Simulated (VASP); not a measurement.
# Fe2As: cell size against the level of theory

Aim: relax Fe2As at several levels and hold each cell against experiment. The levels: LDA, PBEsol, r2SCAN, r2SCAN + rVV10, vdW-DF-cx, r2SCAN + D4 and rev-vdW-DF2. The start is a cell from a database of measured crystal structures.

Calculated with VASP 6.6.1; LDA, spin-polarised from a ferromagnetic start; plane waves and PAW (Fe, As), in the first sound run; inputs show where later runs differ.

The database entry behind the starting cell is an old determination (1935), so it need not match the best structure at ambient conditions.

## Step 1: The starting structure

It takes space group P4/nmm (No. 129, tetragonal). Conventional cell: a = 3.627 Å, b = 3.627 Å, c = 5.973 Å, α = 90.00°, β = 90.00°, γ = 90.00°. Fe has 4 As at 2.41 Å and 8 Fe at 2.56 to 2.68 Å nearest. Fe has 5 As at 2.42 to 2.59 Å and 4 Fe at 2.68 Å nearest. Nearest to As lie 9 Fe at 2.41 to 2.59 Å. Farther neighbours are not listed.

Coordinates:

```cif
data_structure
_symmetry_space_group_name_H-M 'P 1'
_symmetry_Int_Tables_number 1
_cell_length_a 3.6270
_cell_length_b 3.6270
_cell_length_c 5.9730
_cell_angle_alpha 90.000
_cell_angle_beta 90.000
_cell_angle_gamma 90.000
_cell_volume 78.58
loop_
_atom_site_label
_atom_site_type_symbol
_atom_site_fract_x
_atom_site_fract_y
_atom_site_fract_z
_atom_site_occupancy
Fe1 Fe 0.00000 0.00000 0.00000 1
Fe2 Fe 0.50000 0.50000 0.00000 1
Fe3 Fe 0.00000 0.50000 0.33000 1
Fe4 Fe 0.50000 0.00000 0.67000 1
As5 As 0.00000 0.50000 0.73500 1
As6 As 0.50000 0.00000 0.26500 1
```

## Step 2: Magnetic order: ferromagnetic

The properties of a magnet depend on its order, so a few collinear patterns are compared first on the cell as listed, beginning with all moments parallel. LDA, the lowest rung, knows the local density alone.

INCAR

```
SYSTEM = Fe2As
PREC = Accurate
ENCUT = 400
EDIFF = 1E-06
NELM = 100
ISMEAR = -1
SIGMA = 0.05
LREAL = .FALSE.
ALGO = Normal
GGA = CA
NBANDS = 37
ISPIN = 2
MAGMOM = 3 3 3 3 0 0
LASPH = .TRUE.
LMAXMIX = 4
LORBIT = 11
LWAVE = .FALSE.
LCHARG = .FALSE.
KPAR = 8
ISIF = 2
```

POSCAR

```
Fe2As
1.0
    3.6270000000      0.0000000000      0.0000000000
    0.0000000000      3.6270000000      0.0000000000
    0.0000000000      0.0000000000      5.9730000000
Fe As
4 2
Direct
    0.0000000000      0.0000000000      0.0000000000
    0.5000000000      0.5000000000      0.0000000000
    0.0000000000      0.5000000000      0.3300000000
    0.5000000000      0.0000000000      0.6700000000
    0.0000000000      0.5000000000      0.7350000000
    0.5000000000      0.0000000000      0.2650000000
```

KPOINTS

```
Automatic mesh
0
Gamma
6 6 4
0 0 0
```

The projector-augmented-wave data sets are Fe and As (PBE family, release 64).

Command:

```
$ mpirun -np 8 vasp_std
```

The log of the run:

```text
[banner, memory and clock lines left out]
running    8 mpi-ranks, on    1 nodes
 distrk:  each k-point on    1 cores,    8 groups
 distr:  one band on    1 cores,    1 groups

 POSCAR found type information on POSCAR FeAs
 POSCAR found :  2 types and       6 ions
|                                                                             |
|           W    W    AA    RRRRR   N    N  II  N    N   GGGG   !!!           |
|           W    W   A  A   R    R  NN   N  II  NN   N  G    G  !!!           |
|           W    W  A    A  R    R  N N  N  II  N N  N  G       !!!           |
|           W WW W  AAAAAA  RRRRR   N  N N  II  N  N N  G  GGG   !            |
|           WW  WW  A    A  R   R   N   NN  II  N   NN  G    G                |
|           W    W  A    A  R    R  N    N  II  N    N   GGGG   !!!           |
|                                                                             |
|     For optimal performance we recommend to set                             |
|       NCORE = 2 up to number-of-cores-per-socket                            |
|     NCORE specifies how many cores store one orbital (NPAR=cpu/NCORE).      |
|     This setting can greatly improve the performance of VASP for DFT.       |
|     The default, NCORE=1 might be grossly inefficient on modern             |
|     multi-core architectures or massively parallel machines. Do your        |
|     Unfortunately you need to use the default for GW and RPA                |
|     calculations (for HF NCORE is supported but not extensively tested      |
|     yet).                                                                   |
|                                                                             |

|                                                                             |
|               ----> ADVICE to this user running VASP <----                  |
|                                                                             |
|     You enforced a specific xc type in the INCAR file but a different       |
|     [... a line on the potential file left out ...]
|     I HOPE YOU KNOW WHAT YOU ARE DOING!                                     |
|                                                                             |

 LDA part: xc-table for (Slater(with rela. corr.)+CA(PZ))
 , standard interpolation
 POSCAR, INCAR and KPOINTS ok, starting setup
 FFT: planning ... GRIDC
 FFT: planning ... GRID_SOFT
 FFT: planning ... GRID
 WAVECAR not read
 entering main loop
       N       E                     dE             d eps       ncg     rms          rms(c)
DAV:   1     0.279484780051E+03    0.27948E+03   -0.14787E+04  4480   0.107E+03
DAV:   2    -0.316887605552E+02   -0.31117E+03   -0.28899E+03  4455   0.276E+02
DAV:   3    -0.523710925483E+02   -0.20682E+02   -0.19189E+02  5031   0.903E+01
DAV:   4    -0.529111325789E+02   -0.54004E+00   -0.53652E+00  5242   0.145E+01
DAV:   5    -0.529201025598E+02   -0.89700E-02   -0.89684E-02  5148   0.160E+00    0.256E+01
DAV:   6    -0.693180684784E+02   -0.16398E+02   -0.65059E+01  5802   0.118E+02    0.615E+01
DAV:   7    -0.522808986356E+02    0.17037E+02   -0.59485E+01  5267   0.103E+02    0.249E+01
DAV:   8    -0.486599376226E+02    0.36210E+01   -0.10517E+01  5811   0.582E+01    0.120E+01
DAV:   9    -0.485963718434E+02    0.63566E-01   -0.50952E+00  5960   0.254E+01    0.634E+00
DAV:  10    -0.484423209363E+02    0.15405E+00   -0.34138E-01  5987   0.904E+00    0.169E+00
DAV:  11    -0.484407659097E+02    0.15550E-02   -0.66189E-02  5937   0.223E+00    0.128E+00
DAV:  12    -0.484431772260E+02   -0.24113E-02   -0.10672E-02  5422   0.136E+00    0.763E-01
DAV:  13    -0.484423107715E+02    0.86645E-03   -0.22699E-03  6795   0.533E-01    0.321E-01
DAV:  14    -0.484420076845E+02    0.30309E-03   -0.10404E-03  7001   0.345E-01    0.972E-02
DAV:  15    -0.484420170574E+02   -0.93729E-05   -0.16941E-04  5498   0.104E-01    0.104E-01
DAV:  16    -0.484419944563E+02    0.22601E-04   -0.41213E-05  6939   0.133E-01    0.213E-02
DAV:  17    -0.484419951050E+02   -0.64866E-06   -0.84483E-06  4790   0.188E-02
   1 F= -.48441995E+02 E0= -.48409534E+02  d E =-.649218E-01  mag=     6.2527
```

Elapsed: 19 s, on 8 MPI ranks of AMD EPYC 7R43, shared host; peak memory 1.5 GiB; 2.5 min of CPU time.

Lines that name or quote the potential files are left out of all logs, and their timing lines are given in words.

From OUTCAR (step 2):

```text
ion  position               nearest neighbor table
   1  0.000  0.000  0.000-   5 2.41   6 2.41   5 2.41   6 2.41   2 2.56   2 2.56   2 2.56   2 2.56
                             3 2.68   4 2.68   3 2.68   4 2.68
   2  0.500  0.500  0.000-   5 2.41   6 2.41   6 2.41   5 2.41   1 2.56   1 2.56   1 2.56   1 2.56
                             3 2.68   3 2.68   4 2.68   4 2.68
   3  0.000  0.500  0.330-   5 2.42   6 2.59   6 2.59   6 2.59   6 2.59   1 2.68   2 2.68   2 2.68
                             1 2.68
   4  0.500  0.000  0.670-   6 2.42   5 2.59   5 2.59   5 2.59   5 2.59   1 2.68   1 2.68   2 2.68
                             2 2.68
   5  0.000  0.500  0.735-   1 2.41   2 2.41   1 2.41   2 2.41   3 2.42   4 2.59   4 2.59   4 2.59
                             4 2.59
   6  0.500  0.000  0.265-   1 2.41   2 2.41   2 2.41   1 2.41   4 2.42   3 2.59   3 2.59   3 2.59
                             3 2.59

  LATTYP: Found a simple tetragonal cell.
 ALAT       =     3.6270000000
 C/A-ratio  =     1.6468155500

 Subroutine GETGRP returns: Found 16 space group operations
 (whereof  8 operations were pure point group operations)

The static configuration has the point symmetry D_2d.
 The point group associated with its full space group is D_4h.

 Found     30 irreducible k-points:

   k-points           NKPTS =     30   k-points in BZ     NKDIM =     30   number of bands    NBANDS=     37

   dimension x,y,z NGX =    24 NGY =   24 NGZ =   40
   dimension x,y,z NGXF=    48 NGYF=   48 NGZF=   80

   ENCUT  =  400.0 eV  29.40 Ry    5.42 a.u.   5.91  5.91  9.74*2*pi/ulx,y,z

   NELECT =      42.0000    total number of electrons

 k-points in reciprocal lattice and weights: Automatic mesh
   0.00000000  0.00000000  0.00000000       0.007
   0.16666667  0.00000000  0.00000000       0.028
   0.33333333  0.00000000  0.00000000       0.028
   0.50000000  0.00000000  0.00000000       0.014
   0.16666667  0.16666667  0.00000000       0.028
   0.33333333  0.16666667  0.00000000       0.056
   0.50000000  0.16666667  0.00000000       0.028
   0.33333333  0.33333333  0.00000000       0.028
   0.50000000  0.33333333  0.00000000       0.028
[...]
0.50000000  0.33333333  0.50000000       0.028
   0.50000000  0.50000000  0.50000000       0.007

 average (electrostatic) potential at core
       1 -41.9509       2 -41.9509       3 -42.0554       4 -42.0554       5 -48.0006
       6 -48.0006

 E-fermi :   6.5809

 spin component 1
 k-point     1 :       0.0000    0.0000    0.0000
  band No.  band energies     occupation
    ...
     20       5.5589      1.00000
     21       6.0444      0.99998
     22       6.0459      0.99998
     23       6.0459      0.99998
     24       6.2978      0.99654
     25       7.1491      0.00001
     26       8.1042      0.00000
     27       8.8669      0.00000
     28       8.8669      0.00000
     29       8.8754      0.00000
    ...

 k-point     2 :       0.1667    0.0000    0.0000
  band No.  band energies     occupation
    ...
     20       5.5801      1.00000
     21       5.8275      1.00000
     22       6.0463      0.99998
     23       6.0844      0.99995
     24       6.1804      0.99967
     25       7.1192      0.00002
     26       7.5899      0.00000
     27       8.4110      0.00000
     28       9.1538      0.00000
     29      10.4644      0.00000
    ...

 k-point     3 :       0.3333    0.0000    0.0000
  band No.  band energies     occupation
    ...
     20       5.5142      1.00000
     21       5.6417      1.00000
     22       5.8849      1.00000
     23       6.1032      0.99993
     24       6.1302      0.99988
     25       7.0821      0.00004
     26       7.6038      0.00000
     27       7.9771      0.00000
     28       9.6707      0.00000
     29      11.2781      0.00000
    ...

 k-point     4 :       0.5000    0.0000    0.0000
  band No.  band energies     occupation
    ...
     20       5.3090      1.00000
     21       5.5796      1.00000
     22       5.5796      1.00000
     23       6.2511      0.99864
     24       6.2511      0.99864
     25       7.0178      0.00016
     26       7.0178      0.00016
     27       9.3043      0.00000
     28       9.3043      0.00000
     29      11.4621      0.00000
    ...

 k-point     5 :       0.1667    0.1667    0.0000
  band No.  band energies     occupation
    ...
     20       5.7208      1.00000
     21       5.7531      1.00000
     22       5.7936      1.00000
     23       5.9179      1.00000
     24       6.0912      0.99994
     25       7.0442      0.00009
     26       7.6316      0.00000
     27       8.1129      0.00000
     28       8.4225      0.00000
     29      11.8111      0.00000
    ...

 k-point     6 :       0.3333    0.1667    0.0000
  band No.  band energies     occupation
    ...
     20       5.5674      1.00000
     21       5.8028      1.00000
     22       5.8626      1.00000
     23       5.9826      0.99999
     24       6.0983      0.99994
     25       7.0978      0.00003
     26       7.2505      0.00000
     27       7.5979      0.00000
     28       8.1919      0.00000
     29      11.5397      0.00000
    ...

  Total       -7.4981452     -7.4981452     -9.5821321      0.0000000      0.0000000      0.0000000
  in kB     -152.8891985   -152.8891985   -195.3822507      0.0000000      0.0000000      0.0000000
  external PRESSURE =    -167.0535492 kB  Pullay stress =       0.0000000 kB

  energy-cutoff  :      400.00
  volume of cell :       78.58
      direct lattice vectors                 reciprocal lattice vectors
     3.627000000  0.000000000  0.000000000     0.275709953  0.000000000  0.000000000
     0.000000000  3.627000000  0.000000000     0.000000000  0.275709953  0.000000000
     0.000000000  0.000000000  5.973000000     0.000000000  0.000000000  0.167420057

 POSITION                                       TOTAL-FORCE (eV/Angst)
 -----------------------------------------------------------------------------------
      0.00000      0.00000      0.00000         0.000000      0.000000     -0.000000
      1.81350      1.81350      0.00000         0.000000     -0.000000     -0.000000
      0.00000      1.81350      1.97109         0.000000     -0.000000     -0.266885
      1.81350      0.00000      4.00191        -0.000000     -0.000000      0.266885
      0.00000      1.81350      4.39015         0.000000      0.000000      0.185907
      1.81350      0.00000      1.58285         0.000000     -0.000000     -0.185907
 -----------------------------------------------------------------------------------
    total drift:                                0.000000     -0.000000     -0.000000

  FREE ENERGIE OF THE ION-ELECTRON SYSTEM (eV)
  ---------------------------------------------------
  free  energy   TOTEN  =       -48.4419951050 eV

  energy  without entropy=      -48.3770733419  energy(sigma->0) =      -48.40953422

 total charge
# of ion       s       p       d       tot
------------------------------------------
    1        0.417   0.555   6.481   7.452
    2        0.417   0.555   6.481   7.452
    3        0.357   0.386   6.356   7.099
    4        0.357   0.386   6.356   7.099
    5        1.189   1.555   0.115   2.860
    6        1.189   1.555   0.115   2.860
--------------------------------------------------
tot          3.927   4.993  25.903  34.823

 magnetization (x)
# of ion       s       p       d       tot
------------------------------------------
    1       -0.002  -0.005   1.047   1.039
    2       -0.002  -0.005   1.047   1.039
    3        0.013   0.004   2.118   2.135
    4        0.013   0.004   2.118   2.135
    5        0.006  -0.056  -0.001  -0.051
    6        0.006  -0.056  -0.001  -0.051
--------------------------------------------------
tot          0.033  -0.114   6.327   6.246

[... 6 further parts left out ...]
```

The k-mesh is coarse for a metal. The PAW data sets were made with PBE, though LDA sets exist; this is a small mismatch. At this level the cell is under a tension of 16.7 GPa, so at these settings it is away from equilibrium.

This step gave:

```
SCF cycles                                        : 17
electrons                                         : 42
bands                                             : 37
irreducible k-points                              : 30
symmetry operations                               : 16
free energy (TOTEN)                               : -48.44 eV
energy at zero smearing                           : -48.41 eV
Fermi energy                                      : 6.581 eV
pressure                                          : -16.71 GPa
moment of the cell, from the last line of the log : 6.253 μB
metallic                                          : yes
```

Spin moment in the PAW sphere by atom:

```tsv
atom	spin moment in the PAW sphere (μB)
Fe1	1.04
Fe2	1.04
Fe3	2.13
Fe4	2.13
As5	-0.05
As6	-0.05
```

Force by atom:

```tsv
atom	x (eV/Å)	y (eV/Å)	z (eV/Å)	size
Fe1	0.000	0.000	0.000	0.000
Fe2	0.000	0.000	0.000	0.000
Fe3	0.000	0.000	-0.267	0.267
Fe4	0.000	0.000	0.267	0.267
As5	0.000	0.000	0.186	0.186
As6	0.000	0.000	-0.186	0.186
```

The run ends ferromagnetic with a largest moment of 2.13 μB, and the mesh shows no gap.

(Continued in part 2 of 7.)

[Lines on the potential files, build, host, timing and source positions are cut from VASP's logs without a mark.]

[Logs are printed without paths, hosts, clocks, repeated set-up lines and the standing remarks that a program may print on its own settings, such as how far it seeks lower states.]

[Hosts, paths, dates, database ids (printed as entryN), source tags and the programs' standing remarks are cut or masked in the printed files.]

[A measured line is paired with the nearest computed mode of its activity, which favours agreement.]

[In band tables of VASP the shares of atoms and orbitals are scaled to a sum of 1 inside the atoms' spheres.]
